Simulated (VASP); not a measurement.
# PrAs3 (Pm-3m) in VASP: reference runs

Aim: a first look at PrAs3 with PBE, on the cell as given.

Program: VASP 6.6.1. These are calculated values, not measurements. Logs are shortened: lines on timing, memory, paths and dates and some standing lists are left out, and cuts for length are marked.

## Step 1: The structure

It takes space group Pm-3m (No. 221, cubic). Conventional cell: a = 4.469 Å, b = 4.469 Å, c = 4.469 Å, α = 90.00°, β = 90.00°, γ = 90.00°. Pr (site symmetry m-3m) has 12 As at 3.16 Å as nearest neighbours. As (site symmetry 4/mmm) is surrounded by 4 Pr at 3.16 Å and 8 As at 3.16 Å.

The cell comes from a database or a generator and needn't be the stable form of this composition.

## Step 2: Single point, PBE, collinear spin, ferromagnetic start

Input file INCAR:

```
PREC = Accurate ; ENCUT = 520
EDIFF = 1E-7 ; ISMEAR = -1
SIGMA = 0.05 ; LREAL = False
LASPH = True ; NELM = 150
ALGO = Normal ; ISIF = 2
LWAVE = False ; LCHARG = False
ISPIN = 2 ; MAGMOM = 2 0 0 0
LORBIT = 11 ; LMAXMIX = 6
GGA = PE ; NBANDS = 26
```

Input file KPOINTS:

```
regular mesh
0
Gamma
  6 6 6
```

Input file POSCAR:

```
PrAs3
1.0
    4.4686140000      0.0000000000      0.0000000000
    0.0000000000      4.4686140000      0.0000000000
    0.0000000000      0.0000000000      4.4686140000
Pr As
1 3
Direct
    0.0000000000      0.0000000000      0.0000000000
    0.5000000000      0.5000000000      0.0000000000
    0.5000000000      0.0000000000      0.5000000000
    0.0000000000      0.5000000000      0.5000000000
```

Potentials or basis: VASP PAW PBE potentials, release 64 (Pr, As).

Run with:

```
$ cat potpaw_PBE.64/Pr/POTCAR potpaw_PBE.64/As/POTCAR > POTCAR
$ mpirun -np 1 vasp_std > vasp.out
```

OUTCAR:

```text
PREC = Accurate
   ENCUT = 520
   EDIFF = 1E-7
   ISMEAR = -1
   LREAL = False
   LASPH = True
   NELM = 150
   ISIF = 2
   ISPIN = 2
   LORBIT = 11
   GGA = PE

 ion  position               nearest neighbor table
   1  0.000  0.000  0.000-   2 3.16   3 3.16   4 3.16   3 3.16   4 3.16   2 3.16   4 3.16   4 3.16
                             2 3.16   3 3.16   3 3.16   2 3.16
   2  0.500  0.500  0.000-   1 3.16   1 3.16   1 3.16   1 3.16
   3  0.500  0.000  0.500-   1 3.16   1 3.16   1 3.16   1 3.16
   4  0.000  0.500  0.500-   1 3.16   1 3.16   1 3.16   1 3.16

  LATTYP: Found a simple cubic cell.
 ALAT       =     4.4686140000

  Lattice vectors:

 A1 = (   4.4686140000,   0.0000000000,   0.0000000000)
 A2 = (   0.0000000000,   4.4686140000,   0.0000000000)
 A3 = (   0.0000000000,   0.0000000000,   4.4686140000)

Analysis of symmetry for initial positions (statically):
=====================================================================
 Subroutine PRICEL returns:
 Original cell was already a primitive cell.

 Routine SETGRP: Setting up the symmetry group for a
 simple cubic supercell.

 Subroutine GETGRP returns: Found 48 space group operations
 (whereof 48 operations were pure point group operations)
 out of a pool of 48 trial point group operations.

The static configuration has the point symmetry O_h .

Analysis of symmetry for dynamics (positions and initial velocities):
=====================================================================
 Subroutine PRICEL returns:
 Original cell was already a primitive cell.

 Routine SETGRP: Setting up the symmetry group for a
 simple cubic supercell.

 Subroutine GETGRP returns: Found 48 space group operations
 (whereof 48 operations were pure point group operations)
 out of a pool of 48 trial point group operations.

The dynamic configuration has the point symmetry O_h .

Analysis of structural, dynamic, and magnetic symmetry:
=====================================================================
 Subroutine PRICEL returns:
 Original cell was already a primitive cell.

 Routine SETGRP: Setting up the symmetry group for a
 simple cubic supercell.

 Subroutine GETGRP returns: Found 48 space group operations
 (whereof 48 operations were pure point group operations)
 out of a pool of 48 trial point group operations.

The overall configuration has the point symmetry O_h .

 Subroutine INISYM returns: Found 48 space group operations
 (whereof 48 operations are pure point group operations),
 and found     1 'primitive' translations

----------------------------------------------------------------------------------------

                                     Primitive cell

  volume of cell :      89.2316

  direct lattice vectors                    reciprocal lattice vectors
     4.468614000  0.000000000  0.000000000     0.223783034  0.000000000  0.000000000
     0.000000000  4.468614000  0.000000000     0.000000000  0.223783034  0.000000000
     0.000000000  0.000000000  4.468614000     0.000000000  0.000000000  0.223783034

  length of vectors
     4.468614000  4.468614000  4.468614000     0.223783034  0.223783034  0.223783034

  position of ions in fractional coordinates (direct lattice)
     0.000000000  0.000000000  0.000000000
     0.500000000  0.500000000  0.000000000
     0.500000000  0.000000000  0.500000000
     0.000000000  0.500000000  0.500000000

  ion indices of the primitive-cell ions
   primitive index   ion index
                 1           1
                 2           2
                 3           3
                 4           4

----------------------------------------------------------------------------------------

 KPOINTS: regular mesh

Automatic generation of k-mesh.
 Grid dimensions read from file:
 generate k-points for:    6    6    6

 Generating k-lattice:

  Cartesian coordinates                     Fractional coordinates (reciprocal lattice)
     0.037297172  0.000000000  0.000000000     0.166666667  0.000000000  0.000000000
     0.000000000  0.037297172  0.000000000     0.000000000  0.166666667  0.000000000
     0.000000000  0.000000000  0.037297172     0.000000000  0.000000000  0.166666667

  Length of vectors
     0.037297172  0.037297172  0.037297172

  Shift w.r.t. Gamma in fractional coordinates (k-lattice)
     0.000000000  0.000000000  0.000000000

 Subroutine IBZKPT returns following result:
 ===========================================

 Found     20 irreducible k-points:

 Following reciprocal coordinates:
            Coordinates               Weight
  0.000000  0.000000  0.000000      1.000000
  0.166667  0.000000  0.000000      6.000000
  0.333333  0.000000  0.000000      6.000000
  0.500000  0.000000  0.000000      3.000000
  0.166667  0.166667  0.000000     12.000000
  0.333333  0.166667  0.000000     24.000000
[... 12 lines left out ...]
  0.500000  0.500000  0.333333      6.000000
  0.500000  0.500000  0.500000      1.000000
   k-points           NKPTS =     20   k-points in BZ     NKDIM =     20   number of bands    NBANDS=     26
   number of dos      NEDOS =    301   number of ions     NIONS =      4
   total plane-waves  NPLWV =  46656
   dimension x,y,z NGX =    36 NGY =   36 NGZ =   36
   dimension x,y,z NGXF=    72 NGYF=   72 NGZF=   72
   ions per type =               1   3
   NGX,Y,Z   is equivalent  to a cutoff of  13.39, 13.39, 13.39 a.u.
   NGXF,Y,Z  is equivalent  to a cutoff of  26.79, 26.79, 26.79 a.u.
 SYSTEM =  unknown system
   PREC   = accura    normal or accurate (medium, high low for compatibility)
   ISTART =      0    job   : 0-new  1-cont  2-samecut
   ICHARG =      2    charge: 1-file 2-atom 10-const
   ISPIN  =      2    spin polarized calculation?
   LNONCOLLINEAR =      F non collinear calculations
   LSORBIT =      F    spin-orbit coupling
   LASPH  =      T    aspherical Exc in radial PAW
   ENCUT  =  520.0 eV  38.22 Ry    6.18 a.u.   8.31  8.31  8.31*2*pi/ulx,y,z
   NELM   =    150;   NELMIN=  2; NELMDL= -5     # of ELM steps
   EDIFF  = 0.1E-06   stopping-criterion for ELM
   LREAL  =      F    real-space projection
   EDIFFG = 0.1E-05   stopping-criterion for IOM
   NSW    =      0    number of steps for IOM
   IBRION =     -1    ionic relax: 0-MD 1-quasi-New 2-CG
   NFREE  =      0    steps in history (QN), initial steepest desc. (CG)
   ISIF   =      2    stress and relaxation
   ISYM   =      2    0-nonsym 1-usesym 2-fastsym
   POTIM  = 0.5000    time-step for ionic-motion
   TEBEG  =    0.0;   TEEND  =   0.0 temperature during run
   PSTRESS=    0.0 pullay stress
   NELECT =      28.0000    total number of electrons
   NUPDOWN=      -1.0000    fix difference up-down
   EMIN   =  10.00;   EMAX   =-10.00  energy-range for DOS
   EFERMI =   0.00;   METHOD = LEGACY
   ISMEAR =    -1;   SIGMA  =   0.05  broadening in eV -4-tet -1-fermi 0-gaus
   EFERMI_NEDOS =   21; number of points for ismear=-14 and -15
   IALGO  =     38    algorithm
   IMIX   =      4    mixing-type and parameters
     AMIX     =   0.40;   BMIX     =  1.00
     AMIX_MAG =   1.60;   BMIX_MAG =  1.00
  volume/ion in A,a.u.               =      22.31       150.54
  Fermi-wavevector in a.u.,A,eV,Ry     =   1.112469  2.102262 16.838403  1.237588
  Thomas-Fermi vector in A             =   2.249044
   LORBIT       =     11    0 simple, 1 ext, 2 COOP (PROOUT), +10 PAW based schemes
   GGA     = PE    functional components
   LHFCALC =     F    Hartree Fock is set to
   AEXX    =    0.0000 exact exchange contribution
   IVDW    =     0    specifies the selected vdW correction
   LEPSILON=     F    determine dielectric tensor
   LRPA    =     F    only Hartree local field effects (RPA)
 spin polarized calculation
  energy-cutoff  :      520.00
  volume of cell :       89.23
 maximum number of plane-waves:      2469
 NGX is ok and might be reduce to    36
   NGX = 17   NGY = 17   NGZ = 17

 number of electron      27.9999993 magnetization      -0.0008821

 number of electron      27.9999993 magnetization       0.0002365

 Free energy of the ion-electron system (eV)
  ---------------------------------------------------
  ext. energy  EPLUGINS =         0.00000000
  ---------------------------------------------------
  free energy    TOTEN  =       -21.69697781 eV

  energy without entropy =      -21.59578553  energy(sigma->0) =      -21.64638167

 E-fermi :   6.3332     XC(G=0): -10.5773

 val. band max:        6.3210152127   @ k =   0.5000   0.5000   0.3333
 cond. band min:       6.3664120372   @ k =   0.5000   0.1667   0.0000
 fundamental gap:      0.0453968244
 Fermi energy:         6.3331704870

 spin component 1

 k-point     1 :       0.0000    0.0000    0.0000
  band No.  band energies     occupation
      1     -29.4996      1.00000
      2     -11.5733      1.00000
      3     -11.5733      1.00000
      4     -11.5733      1.00000
      5      -6.7451      1.00000
      6      -2.7733      1.00000
[... 18 lines left out ...]
     25       8.0900      0.00000
     26       8.8216      0.00000

 k-point     2 :       0.1667    0.0000    0.0000
  band No.  band energies     occupation
      1     -29.4981      1.00000
      2     -11.6439      1.00000
      3     -11.5665      1.00000
      4     -11.5665      1.00000
      5      -6.5124      1.00000
      6      -3.1130      1.00000
[... 18 lines left out ...]
     25       8.9149      0.00000
[... 492 lines left out ...]
     25      10.1570      0.00000
     26      10.2840      0.00000

 k-point    20 :       0.5000    0.5000    0.5000
  band No.  band energies     occupation
      1     -29.4824      1.00000
      2     -11.6938      1.00000
      3     -11.6938      1.00000
      4     -11.6938      1.00000
      5      -4.2243      1.00000
      6      -4.2243      1.00000
[... 18 lines left out ...]
     25       9.9259      0.00000
     26      10.0353      0.00000
 Fermi energy:         6.3331704870

 spin component 2

 k-point     1 :       0.0000    0.0000    0.0000
  band No.  band energies     occupation
      1     -29.4995      1.00000
      2     -11.5732      1.00000
      3     -11.5732      1.00000
      4     -11.5732      1.00000
      5      -6.7451      1.00000
      6      -2.7733      1.00000
[... 18 lines left out ...]
     25       8.0901      0.00000
     26       8.8218      0.00000

 k-point     2 :       0.1667    0.0000    0.0000
  band No.  band energies     occupation
      1     -29.4980      1.00000
      2     -11.6438      1.00000
      3     -11.5664      1.00000
      4     -11.5664      1.00000
      5      -6.5124      1.00000
      6      -3.1130      1.00000
[... 18 lines left out ...]
     25       8.9139      0.00000
[... 492 lines left out ...]
     25      10.2652      0.00000
     26      10.2840      0.00000

 k-point    20 :       0.5000    0.5000    0.5000
  band No.  band energies     occupation
      1     -29.4823      1.00000
      2     -11.6937      1.00000
      3     -11.6937      1.00000
      4     -11.6937      1.00000
      5      -4.2243      1.00000
      6      -4.2243      1.00000
[... 18 lines left out ...]
     25      10.0351      0.00000
     26      10.0354      0.00000

------------------------ aborting loop because EDIFF is reached ----------------------------------------

  FORCE on cell =-STRESS in cart. coord.  units (eV):
  Direction    XX          YY          ZZ          XY          YZ          ZX
  --------------------------------------------------------------------------------------
  -------------------------------------------------------------------------------------
  Total       -3.3770232     -3.3770232     -3.3770232      0.0000000      0.0000000     -0.0000000
  in kB      -60.6353802    -60.6353802    -60.6353802      0.0000000      0.0000000     -0.0000000
  external PRESSURE =     -60.6353802 kB  Pullay stress =       0.0000000 kB

 VOLUME and BASIS-vectors are now :
 -----------------------------------------------------------------------------
  energy-cutoff  :      520.00
  volume of cell :       89.23
      direct lattice vectors                 reciprocal lattice vectors
     4.468614000  0.000000000  0.000000000     0.223783034  0.000000000  0.000000000
     0.000000000  4.468614000  0.000000000     0.000000000  0.223783034  0.000000000
     0.000000000  0.000000000  4.468614000     0.000000000  0.000000000  0.223783034

 POSITION                                       TOTAL-FORCE (eV/Angst)
 -----------------------------------------------------------------------------------
      0.00000      0.00000      0.00000         0.000000      0.000000      0.000000
      2.23431      2.23431      0.00000         0.000000      0.000000      0.000000
      2.23431      0.00000      2.23431         0.000000      0.000000      0.000000
      0.00000      2.23431      2.23431         0.000000      0.000000      0.000000
 -----------------------------------------------------------------------------------
    total drift:                               -0.000000      0.000000      0.000000

  FREE ENERGIE OF THE ION-ELECTRON SYSTEM (eV)
  ---------------------------------------------------
  free  energy   TOTEN  =       -21.6969778130 eV

  energy  without entropy=      -21.5957855305  energy(sigma->0) =      -21.64638167

 total charge

# of ion       s       p       d       f       tot
--------------------------------------------------
    1        1.944   5.333   0.503   2.120   9.899
    2        1.299   1.327   0.030   0.000   2.656
    3        1.299   1.327   0.030   0.000   2.656
    4        1.299   1.327   0.030   0.000   2.656
--------------------------------------------------
tot          5.841   9.314   0.592   2.120  17.867

 magnetization (x)

# of ion       s       p       d       f       tot
--------------------------------------------------
    1        0.000  -0.000   0.000   0.001   0.001
    2       -0.000  -0.000   0.000   0.000  -0.000
    3       -0.000  -0.000   0.000   0.000  -0.000
    4       -0.000  -0.000   0.000   0.000  -0.000
--------------------------------------------------
tot          0.000  -0.000   0.000   0.001   0.001
```

Run time: 8.2 min. Hardware: 1 thread of AMD EPYC, shared host; peak memory 0.25 GiB.

What came out:

* Free energy: -21.6970 eV
* Pressure: -6.1 GPa
* Band gap on the k mesh: none (metal or under the smearing width)
* Net moment: 0.00 μB per cell
* Valence electrons inside the program's atomic spheres: Pr 9.90; As 2.66

Levels at points of the mesh, in eV from the Fermi level:
Spin up:
```tsv
k point	band 10	band 11	band 12	band 13	band 14	band 15	band 16	band 17	band 18	band 19
(0.00, 0.00, 0.00)	-3.76	-0.88	-0.88	-0.88	0.23	0.30	0.30	0.30	1.24	1.24
(0.50, 0.00, 0.00)	-2.87	-1.66	-1.52	-1.52	-0.85	0.17	0.17	0.18	0.22	0.28
(0.50, 0.50, 0.00)	-2.56	-2.56	-1.56	-1.20	-1.20	0.11	0.11	0.12	0.21	0.45
(0.50, 0.50, 0.50)	-3.74	-3.74	-0.05	-0.05	-0.05	0.15	0.15	0.15	0.31	2.89
```
Spin down:
| k point | band 10 | band 11 | band 12 | band 13 | band 14 | band 15 | band 16 | band 17 | band 18 | band 19 |
| --- | --- | --- | --- | --- | --- | --- | --- | --- | --- | --- |
| (0.00, 0.00, 0.00) | -3.76 | -0.88 | -0.88 | -0.88 | 0.23 | 0.30 | 0.30 | 0.30 | 1.24 | 1.24 |
| (0.50, 0.00, 0.00) | -2.87 | -1.66 | -1.52 | -1.52 | -0.85 | 0.17 | 0.17 | 0.18 | 0.22 | 0.28 |
| (0.50, 0.50, 0.00) | -2.56 | -2.56 | -1.56 | -1.20 | -1.20 | 0.11 | 0.11 | 0.12 | 0.21 | 0.45 |
| (0.50, 0.50, 0.50) | -3.74 | -3.74 | -0.05 | -0.05 | -0.05 | 0.15 | 0.15 | 0.15 | 0.31 | 2.89 |

Caveat: the magnetic or orbital state may not be the lowest; spin-orbit coupling is left out, which moves the levels of the heavy elements; without U or exact exchange the f levels are misplaced, which can close gaps and shift moments and volumes.
